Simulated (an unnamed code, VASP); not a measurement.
# Cross-check of Be2B between VASP and the unnamed code

Aim: how closely do two programs agree when they are given the same cell, functional and k mesh? The cell is taken from a series of runs on this material, whose earlier steps may have relaxed, scaled, displaced or heated it; both programs get it as it stands.

Calculated with the unnamed code; plane waves, with VASP 6.6.1 beside it; PBEsol.

## (1) Starting point

It takes space group Fm-3m (No. 225, cubic). The conventional cell has a = 4.553 Å, b = 4.553 Å, c = 4.553 Å, α = 90.00°, β = 90.00°, γ = 90.00°. Be has 4 B at 1.97 Å nearest. B has 8 Be at 1.97 Å nearest. Farther neighbours are not listed.

As a file:

```
Be B
1.0
     0.00000    2.27638    2.27638
     2.27638    0.00000    2.27638
     2.27638    2.27638    0.00000
Be B
2 1
Direct
  0.25000 0.25000 0.25000
  0.75000 0.75000 0.75000
  0.00000 0.00000 0.00000
```

## (2) VASP: relaxation of cell and atoms, PBEsol

The relaxed volume is the usual yardstick between codes: in a stiff, nearly cubic crystal its relative difference is about their pressure difference at one cell divided by the bulk modulus.

Lines of VASP's logs that name or quote its potential files are left out.

File INCAR:

```
PREC     = Accurate       # precision mode
ENCUT    = 600            # plane-wave cutoff, eV
EDIFF    = 1E-6           # SCF threshold, eV
ISMEAR   = 1              # smearing method
SIGMA    = 0.2            # smearing width, eV
LREAL    = F              # projectors in reciprocal space
LASPH    = T              # aspherical terms in the spheres
NELM     = 60             # most SCF steps
ALGO     = Normal         # electronic algorithm
ISIF     = 3              # what is computed and relaxed
LWAVE    = F              # write WAVECAR
LCHARG   = F              # write CHGCAR
GGA      = PS             # functional
IBRION   = 2              # ionic algorithm
NSW      = 80             # ionic steps
EDIFFG   = -0.001         # ionic threshold
```

File POSCAR:

```
Be2B
1.0
    0.0000000000      2.2763821420      2.2763821420
    2.2763821420      0.0000000000      2.2763821420
    2.2763821420      2.2763821420      0.0000000000
Be B
2 1
Direct
    0.2500000000      0.2500000000      0.2500000000
    0.7500000000      0.7500000000      0.7500000000
    0.0000000000      0.0000000000      0.0000000000
```

File KPOINTS:

```
regular mesh
0
Gamma
  16 16 16
```

Potentials, in the order of the species: Be and B (PBE family, release 64).

Run with:

```console
$ mpirun -np 1 vasp_std > vasp.out
```

Numbers of over 12 decimals in the logs are rounded to 6 here.

Output:

```text
[banner, memory and clock lines left out]
POSCAR found type information on POSCAR BeB
 POSCAR found :  2 types and       3 ions
|                                                                             |
|                                                                             |
|     You enforced a specific xc type in the INCAR file but a different       |
|     [... a line on the potential file left out ...]
|     I HOPE YOU KNOW WHAT YOU ARE DOING!                                     |
|                                                                             |

 LDA part: xc-table for (Slater+PW92), standard interpolation
 POSCAR, INCAR and KPOINTS ok, starting setup
 FFT: planning ... GRIDC
 FFT: planning ... GRID_SOFT
 FFT: planning ... GRID
 WAVECAR not read
 entering main loop
N       E                     dE             d eps       ncg     rms          rms(c)
DAV:   1     0.413487434264E+01    0.41349E+01   -0.34205E+03  2030   0.921E+02
DAV:   2    -0.149760222202E+02   -0.19111E+02   -0.18481E+02  3024   0.128E+02
DAV:   3    -0.152627511494E+02   -0.28673E+00   -0.28214E+00  2772   0.157E+01
DAV:   4    -0.152634312877E+02   -0.68014E-03   -0.68003E-03  3101   0.738E-01
DAV:   5    -0.152634319066E+02   -0.61896E-06   -0.61935E-06  2919   0.153E-02    0.313E+00
DAV:   6    -0.149419609223E+02    0.32147E+00   -0.63786E-01  2261   0.478E+00    0.162E+00
DAV:   7    -0.148828534268E+02    0.59107E-01   -0.18162E-01  2821   0.263E+00    0.604E-01
DAV:   8    -0.148792385195E+02    0.36149E-02   -0.40611E-03  2534   0.853E-01    0.344E-02
DAV:   9    -0.148792508772E+02   -0.12358E-04   -0.39290E-05  3248   0.592E-02    0.235E-02
DAV:  10    -0.148792533489E+02   -0.24717E-05   -0.66721E-06  2527   0.280E-02    0.155E-03
DAV:  11    -0.148792533237E+02    0.25206E-07   -0.44003E-07  2051   0.460E-03
   1 F= -.14879253E+02 E0= -.14879115E+02  d E =-.148793E+02
       N       E                     dE             d eps       ncg     rms          rms(c)
DAV:   1    -0.148793582833E+02   -0.10493E-03   -0.97577E-04  2163   0.399E-01    0.218E-02
DAV:   2    -0.148793416946E+02    0.16589E-04   -0.32438E-05  2555   0.576E-02    0.983E-03
DAV:   3    -0.148793377132E+02    0.39814E-05   -0.15199E-05  2625   0.256E-02    0.219E-03
DAV:   4    -0.148793371418E+02    0.57140E-06   -0.13730E-06  1540   0.817E-03
   2 F= -.14879337E+02 E0= -.14879200E+02  d E =-.838181E-04
[... lines that VASP prints between these steps are left out, but for these:]
 reached required accuracy - stopping structural energy minimisation
```

Parts of OUTCAR (step 2):

```text
 ion  position               nearest neighbor table
   1  0.250  0.250  0.250-   3 1.97   3 1.97   3 1.97   3 1.97   2 2.28   2 2.28   2 2.28   2 2.28
                             2 2.28   2 2.28
   2  0.750  0.750  0.750-   3 1.97   3 1.97   3 1.97   3 1.97   1 2.28   1 2.28   1 2.28   1 2.28
                             1 2.28   1 2.28
   3  0.000  0.000  0.000-   2 1.97   2 1.97   2 1.97   1 1.97   2 1.97   1 1.97   1 1.97   1 1.97

----------------------------------------------------------------------------------------

  volume of cell :      23.5920

  direct lattice vectors                    reciprocal lattice vectors
     0.000000000  2.276382142  2.276382142    -0.219646777  0.219646777  0.219646777
     2.276382142  0.000000000  2.276382142     0.219646777 -0.219646777  0.219646777
     2.276382142  2.276382142  0.000000000     0.219646777  0.219646777 -0.219646777

 Following reciprocal coordinates:
            Coordinates               Weight
  0.000000  0.000000  0.000000      1.000000
  0.062500  0.000000  0.000000      8.000000
  0.125000  0.000000  0.000000      8.000000
  0.187500  0.000000  0.000000      8.000000
  0.250000  0.000000  0.000000      8.000000
  0.312500  0.000000  0.000000      8.000000
  0.375000  0.000000  0.000000      8.000000
  0.437500  0.000000  0.000000      8.000000
  0.500000  0.000000  0.000000      4.000000
  0.062500  0.062500  0.000000      6.000000
  0.125000  0.062500  0.000000     24.000000
  0.187500  0.062500  0.000000     24.000000
  0.250000  0.062500  0.000000     24.000000
  0.312500  0.062500  0.000000     24.000000
  0.375000  0.062500  0.000000     24.000000
  0.437500  0.062500  0.000000     24.000000
  0.500000  0.062500  0.000000     24.000000
 -0.437500  0.062500  0.000000     24.000000
 -0.375000  0.062500  0.000000     24.000000
 -0.312500  0.062500  0.000000     24.000000
 -0.250000  0.062500  0.000000     24.000000
 -0.187500  0.062500  0.000000     24.000000
[...]
2       8.0366     -0.00000
      3       8.0366     -0.00000
      4       8.0366     -0.00000
      5       9.7228      0.00000
      6       9.7228      0.00000
      7       9.7228      0.00000

 k-point     2 :       0.0625    0.0000    0.0000
  band No.  band energies     occupation
      1      -6.1145      2.00000
      2       7.1726     -0.00000
      3       7.7837     -0.00000
      4       7.7837     -0.00000
      5      10.0255      0.00000
      6      10.0255      0.00000
      7      10.4588      0.00000

 k-point     3 :       0.1250    0.0000    0.0000
  band No.  band energies     occupation
      1      -5.9288      2.00000
      2       5.7548     -0.00078
      3       7.3091     -0.00000
      4       7.3091     -0.00000
      5      10.6044      0.00000
      6      10.6044      0.00000
      7      11.4989      0.00000

 k-point     4 :       0.1875    0.0000    0.0000
  band No.  band energies     occupation
      1      -5.6200      2.00000
      2       4.2806      2.00000
      3       6.8478     -0.00000
      4       6.8478     -0.00000
      5      11.0839      0.00000
      6      11.0839      0.00000
      7      12.3739      0.00000

 [... further k-points ...]

------------------------ aborting loop because EDIFF is reached ----------------------------------------

  FORCE on cell =-STRESS in cart. coord.  units (eV):
  Direction    XX          YY          ZZ          XY          YZ          ZX
  --------------------------------------------------------------------------------------
  augment    -0.33524    -0.33524    -0.33524    -0.00000    -0.00000    -0.00000
  -------------------------------------------------------------------------------------
  Total       -0.0023352     -0.0023352     -0.0023352     -0.0000000     -0.0000000      0.0000000
  in kB       -0.1581138     -0.1581138     -0.1581138     -0.0000000     -0.0000000      0.0000000
  external PRESSURE =      -0.1581138 kB  Pullay stress =       0.0000000 kB

 VOLUME and BASIS-vectors are now :
 -----------------------------------------------------------------------------
  energy-cutoff  :      600.00
  volume of cell :       23.66
      direct lattice vectors                 reciprocal lattice vectors
     0.000000000  2.278637486  2.278637486    -0.219429375  0.219429375  0.219429375
     2.278637486 -0.000000000  2.278637486     0.219429375 -0.219429375  0.219429375
     2.278637486  2.278637486  0.000000000     0.219429375  0.219429375 -0.219429375

 POSITION                                       TOTAL-FORCE (eV/Angst)
 -----------------------------------------------------------------------------------
      1.13932      1.13932      1.13932        -0.000000     -0.000000      0.000000
      3.41796      3.41796      3.41796         0.000000      0.000000     -0.000000
      2.27864      2.27864      0.00000         0.000000     -0.000000     -0.000000
 -----------------------------------------------------------------------------------
    total drift:                                0.000000      0.000000      0.000000

  FREE ENERGIE OF THE ION-ELECTRON SYSTEM (eV)
  ---------------------------------------------------
  free  energy   TOTEN  =       -14.8793371418 eV

  energy  without entropy=      -14.8789258180  energy(sigma->0) =      -14.87920003

 reached required accuracy - stopping structural energy minimisation

[... 20 further parts left out ...]
```

CONTCAR:

```
Be2B
   1.00000000000000
     0.0000000000000000    2.2786374864016721    2.2786374864016721
     2.2786374864016721   -0.0000000000000000    2.2786374864016721
     2.2786374864016721    2.2786374864016721    0.0000000000000000
  Be              B
     2     1
Direct
     0.2500000000000000    0.2500000000000000    0.2500000000000000
     0.7500000000000000    0.7500000000000000    0.7500000000000000
     0.0000000000000000    0.0000000000000000    1.0000000000000000
```

## (3) the unnamed code: relaxation of cell and atoms, PBEsol

The unnamed code runs on its PAW soft_1 files.

The same cell, functional, mesh and smearing now go to the unnamed code, which takes its cutoff from its data sets.

File input.yaml:

```yaml
crystal:
  lattice:
    - [0.0, 2.276382142, 2.276382142]
    - [2.276382142, 0.0, 2.276382142]
    - [2.276382142, 2.276382142, 0.0]
  atoms:
    - { symbol: Be, position: [0.25, 0.25, 0.25] }
    - { symbol: Be, position: [0.75, 0.75, 0.75] }
    - { symbol: B, position: [0.0, 0.0, 0.0] }
kpoints:
  mp_grid: { grid: [16, 16, 16] }
hamiltonian:
  xc: pbesol
  pseudopotentials: { kind: paw, paw: { folder: soft_1 }, xc_functional: pbe }
scf:
  occupations: { method: methfessel_paxton, width: 0.2 }
output:
  forces: true
  stress: true
  eigenvalues: true
relax:
  adjacent_minimum: "off"
  f_tol: 0.001
  max_steps: 60
  cell: { stress_tol: 0.01 }
```

Run with:

```console
$ dft run input.yaml --threads 4 --pin off --max-ram 10240MiB --backend cpu --events-out ev --progress --plain --runs-dir out
```

Output:

```text
Engine: dft, aarch64-unknown-linux-gnu
Pseudopotentials: kind: paw
Pseudopotential: Be, paw, valence charge 2, recommended cutoff 420 eV (normal), soft_1/Be.paw
Pseudopotential: B, paw, valence charge 3, recommended cutoff 420 eV (normal), soft_1/B.paw
Functional definition: PBEsol
  exchange = pbesol_x
  correlation = pbesol_c
Crystal: 3 atoms, lattice volume = 23.592 Å³
Basis set: ecut = 420 eV, 459 PW (Γ), exchange–correlation on 48×48×48 points (8 copies of the dense FFT grid, shifted against one another)
Bands: 8, of which v1, the nominal top of the filled ones, is band 4 counted from 1 (3 counted from 0)
Symmetry: 48 space group operations
Space group: Fm-3m (ITA 225), of the structure as read, at distance tolerance 2.9e-5 Å
k-points: 145 of 4096
Non-local potential: Be, projectors of the file, l = 0: 2, l = 1: 2, l = 2: 1
Non-local potential: B, projectors of the file, l = 0: 2, l = 1: 2, l = 2: 1
PAW form: soft (Blöchl's): semilocal exchange-correlation on the pseudo side does not see the compensation charge
PAW frozen core: Be, regenerated for the run's functional, and the local potential with it (the file was generated under x = pbe(κ = 0.804, μ = 0.219515), c = pbe(β = 0.066725))
PAW frozen core: B, regenerated for the run's functional, and the local potential with it (the file was generated under x = pbe(κ = 0.804, μ = 0.219515), c = pbe(β = 0.066725))
PAW one-centre angular grid: Be, 110 points (default); XC on 64 Gauss nodes
PAW one-centre angular grid: B, 110 points (default); XC on 64 Gauss nodes
Initial density: superposition of atomic densities (chi_scale 0.1, normalization cell, long waves kept (reshape's long-wave potential 0.00 eV rms))
Initial wavefunctions: pseudopotential atomic-orbital guess
Functional: x = pbesol(κ = 0.804, μ = 0.123457), c = pbesol(β = 0.046)
SCF iter   1: F=—  HF=-333.511148 eV  |F-HF|=—  |Δ(HF+E_count)|=         —  Δρ=4.83e-2  dr2=8.17e-1  ethr=3.10e-3  ⟨swp⟩=5.2  Hψ=8098  notcnv=0
preconditioner: auto → none  [metal: Δε(μ)=0.026 eV  Ē_g=12.145 eV  σ=0.200 eV  W_gap=0.11  n_scr=0 (ndim 8)  ℏωp=20.2 eV  f_vac=0.000  D(μ)=0.84/eV (n_scr^D=8)]
SCF iter   2: F=—  HF=-333.224950 eV  |F-HF|=—  |Δ(HF+E_count)|=   2.86e-1  S|Δr|=    0.00e0  Δρ=1.29e-2  dr2=3.88e-2  ethr=3.10e-3  ⟨swp⟩=2.8  Hψ=3349  notcnv=0  defer=26
SCF iter   3: F=—  HF=-333.216560 eV  |F-HF|=—  |Δ(HF+E_count)|=   8.39e-3  S|Δr|=    0.00e0  Δρ=4.45e-3  dr2=4.38e-3  ethr=5.54e-4  ⟨swp⟩=1.0  Hψ=1134  notcnv=0  defer=26
SCF iter   4: F=—  HF=-333.216151 eV  |F-HF|=—  |Δ(HF+E_count)|=   4.09e-4  S|Δr|=    0.00e0  Δρ=1.95e-4  dr2=3.65e-6  ethr=6.26e-5  ⟨swp⟩=1.0  Hψ=1134  notcnv=0  defer=26
SCF iter   5: F=—  HF=-333.216153 eV  |F-HF|=—  |Δ(HF+E_count)|=   1.62e-6  S|Δr|=    0.00e0  Δρ=2.73e-5  dr2=9.64e-8  ethr=1.43e-9  ⟨swp⟩=7.2  Hψ=6297  notcnv=0
SCF iter   6: F=-333.216153 eV  HF=-333.216153 eV  |F-HF|=7.65e-11  |Δ(HF+E_count)|=   1.42e-8  S|Δr|=    0.00e0  Δρ=1.14e-6  dr2=2.21e-10  ethr=1.38e-9  ⟨swp⟩=2.1  Hψ=3384  notcnv=0
SCF 1 converged in 6 iterations: F = -333.216153 eV  dr2 = 2.21e-10
  greatest PAW one-centre occupation: 0.532 electrons in one spin orbital (limit 2), on the B atom at site 2 (counted from 0), in its partial waves of l = 0
relax step   1: F+E_penalty+E_count = -333.21615288 eV  Δ(F+E_penalty+E_count) = +0.000e0 eV  max|allowed force component| = 2.217e-17 eV/Å  Δτ_max = 0.0000 Å  P = -0.011 GPa  Ω = 23.592 Å³  (6 SCF iters, dr2 threshold 1.00e-7 eV, accepted)
[...]
relax step   2: F+E_penalty+E_count = -333.21615328 eV  Δ(F+E_penalty+E_count) = -3.978e-7 eV  max|allowed force component| = 4.009e-17 eV/Å  Δτ_max = 0.0000 Å  P = -0.005 GPa  Ω = 23.591 Å³  energy of the carried Pulay correction = +3.512e-7 eV  (2 SCF iters, dr2 threshold 3.06e-10 eV, accepted)
[...]
relax step   3: F+E_penalty+E_count = -333.21615328 eV  Δ(F+E_penalty+E_count) = -1.734e-11 eV  max|allowed force component| = 6.476e-17 eV/Å  Δτ_max = 0.0000 Å  P = -0.005 GPa  Ω = 23.591 Å³  stress off target by 5.41e-3 GPa  SCF on the basis re-selected at this cell (its energy is not comparable with the rows above)  (6 SCF iters)
basis re-selected at this cell: Δ(F+E_penalty+E_count) = -1.734e-11 eV, ΔP = -0.000 GPa vs the last step (what re-selecting the basis moved, of the pressure what is left beyond the Pulay correction that the steps carried, after the strain that the cell walked since its last selection, with what the two solves' SCF thresholds leave and, on support functions, any second-order correction that the steps lacked; it is no  [...]
SCF converged after 6 iterations
Stability not checked: this state was not tested for a lower state beside it, because cold or Methfessel-Paxton smearing, or corrected tetrahedra, fill the levels in a way that the test cannot read (fill_not_monotonic; see scf.lower_state_search)
Free energy (F): -333.216153 eV
Harris-Foulkes:  -333.216153 eV  (|F-HF|=5.68e-14)
Internal energy: -333.215738 eV  (E = F + TS)
E sigma→0 (E₀):  -333.216049 eV
Entropy (-TS):   -0.000416 eV (-0.139 meV/atom)
Fermi energy:    6.924931 eV
--- Per-component energies (eV) ---
  E_band       = 17.660718
  E_kinetic    = 91.005753
  E_local      = -19.300363  (includes V_loc(G=0)·N_el)
  E_nonlocal   = 16.379286
  E_hartree    = 7.480747
  E_xc         = -72.888772
  E_vxc        = -79.687610  (∫ρ·V_xc dr)
  E_paw        = -188.440834  (= ΣΔE_a)
  E_vpaw       = -5.697847  (= ΣTr[D̂ρ^β])
  E_aug_tail   = 0.000006  (compensation charges beyond the density's cutoff)
  E_ewald      = -167.485334
  E_core_change = 0.033774  (= ΣΔE_core)
  E_smearing   = -0.000416  (= −TS)
  E_closure    = 0.000000  (closes the sum)
  Σ components = -333.216153   (vs F -333.216153, Δ=0.00e0)
--- Forces (eV/Å), atoms counted from 1 ---
  atom   1  Be    -0.00000000    -0.00000000     0.00000000
  atom   2  Be     0.00000000    -0.00000000    -0.00000000
  atom   3  B     -0.00000000     0.00000000    -0.00000000
  max |Σ_I F_I| component: 8.33e-17 eV/Å
--- Stress (GPa, compression-positive) ---
       -0.005414      -0.000000      -0.000000
       -0.000000      -0.005414      -0.000000
       -0.000000      -0.000000      -0.005414
  P = ⅓ Tr σ = -0.0054 GPa (-0.054 kbar)
--- Band table (eV; the first three rows and the last of 145) ---
  k-point 0: bands = ["-4.4705", "9.7554", "9.7554", "9.7554", "11.4477", "11.4477", "11.4477", "17.8865"]
  k-point 1: bands = ["-4.4085", "8.8911", "9.5025", "9.5025", "11.7505", "11.7505", "12.1841", "17.8214"]
  k-point 2: bands = ["-4.2227", "7.4719", "9.0275", "9.0275", "12.3299", "12.3299", "13.2257", "17.7187"]
  k-point 144: bands = ["0.3711", "2.7467", "3.0234", "3.0234", "14.5086", "16.1877", "16.1877", "17.0082"]
--- Relaxed structure (2 steps of the walk, 2 accepted, 1 SCFs on fresh bases) ---
  F+E_penalty+E_count = -333.21615328 eV   max|allowed force component| = 6.476e-17 eV/Å   (the final SCF, on the basis selected at the relaxed cell)
  cell:  # Å, volume = 23.5911 Å³
    - [0, 2.276353, 2.276353]
    - [2.276353, 0, 2.276353]
    - [2.276353, 2.276353, 0]
  atoms:
    - { symbol: Be, position: [0.25, 0.25, 0.25] }
    - { symbol: Be, position: [0.75, 0.75, 0.75] }
    - { symbol: B, position: [0, 0, 0] }
```

Run time: 3 s. Hardware: 4 threads of Arm Neoverse N1, shared host; peak memory 0.32 GiB.

The column dr2 measures how far the density is from self-consistency, as an energy; F and HF (Harris–Foulkes) agree once it is small.

## (4) Comparison

Known differences besides the potentials themselves: the cutoff is 420 eV in the unnamed code and 600 eV in VASP; the unnamed code makes its cores anew for this functional, VASP keeps those of its PBE data sets; the unnamed code adds a Pulay correction to the stress that steers its cell, VASP none. Total energies have different zeros and are not compared.

The two programs side by side:

```
                                         quantity  unnamed  VASP  difference
                                      volume (Å³)   23.59  23.66     -0.30 %
edge a after relaxation, in the typed setting (Å)   3.219  3.223     -0.10 %
```

## (5) Summary of results

```json
{
  "difference in volume (relaxation of cell and atoms, PBEsol)": "-0.30 %"
}
```

What this shows: The difference in volume is -0.30 % (relaxation of cell and atoms, PBEsol), within the 1.2 % picked in this series as the mark of a large difference, as far as the stopping tolerances let one tell. Such differences can come from data sets, numerical settings and the points named under the comparisons, not from the functional's error against experiment.

[Lines on the potential files, build, host, timing and source positions are cut from VASP's logs without a mark.]

[Logs are printed without paths, hosts, clocks, repeated set-up lines and the standing remarks that a program may print on its own settings, such as how far it seeks lower states.]

[Hosts, paths, dates, database ids (printed as entryN), source tags and the programs' standing remarks are cut or masked in the printed files.]

[VASP runs that did not converge can be left out without a line of their own.]
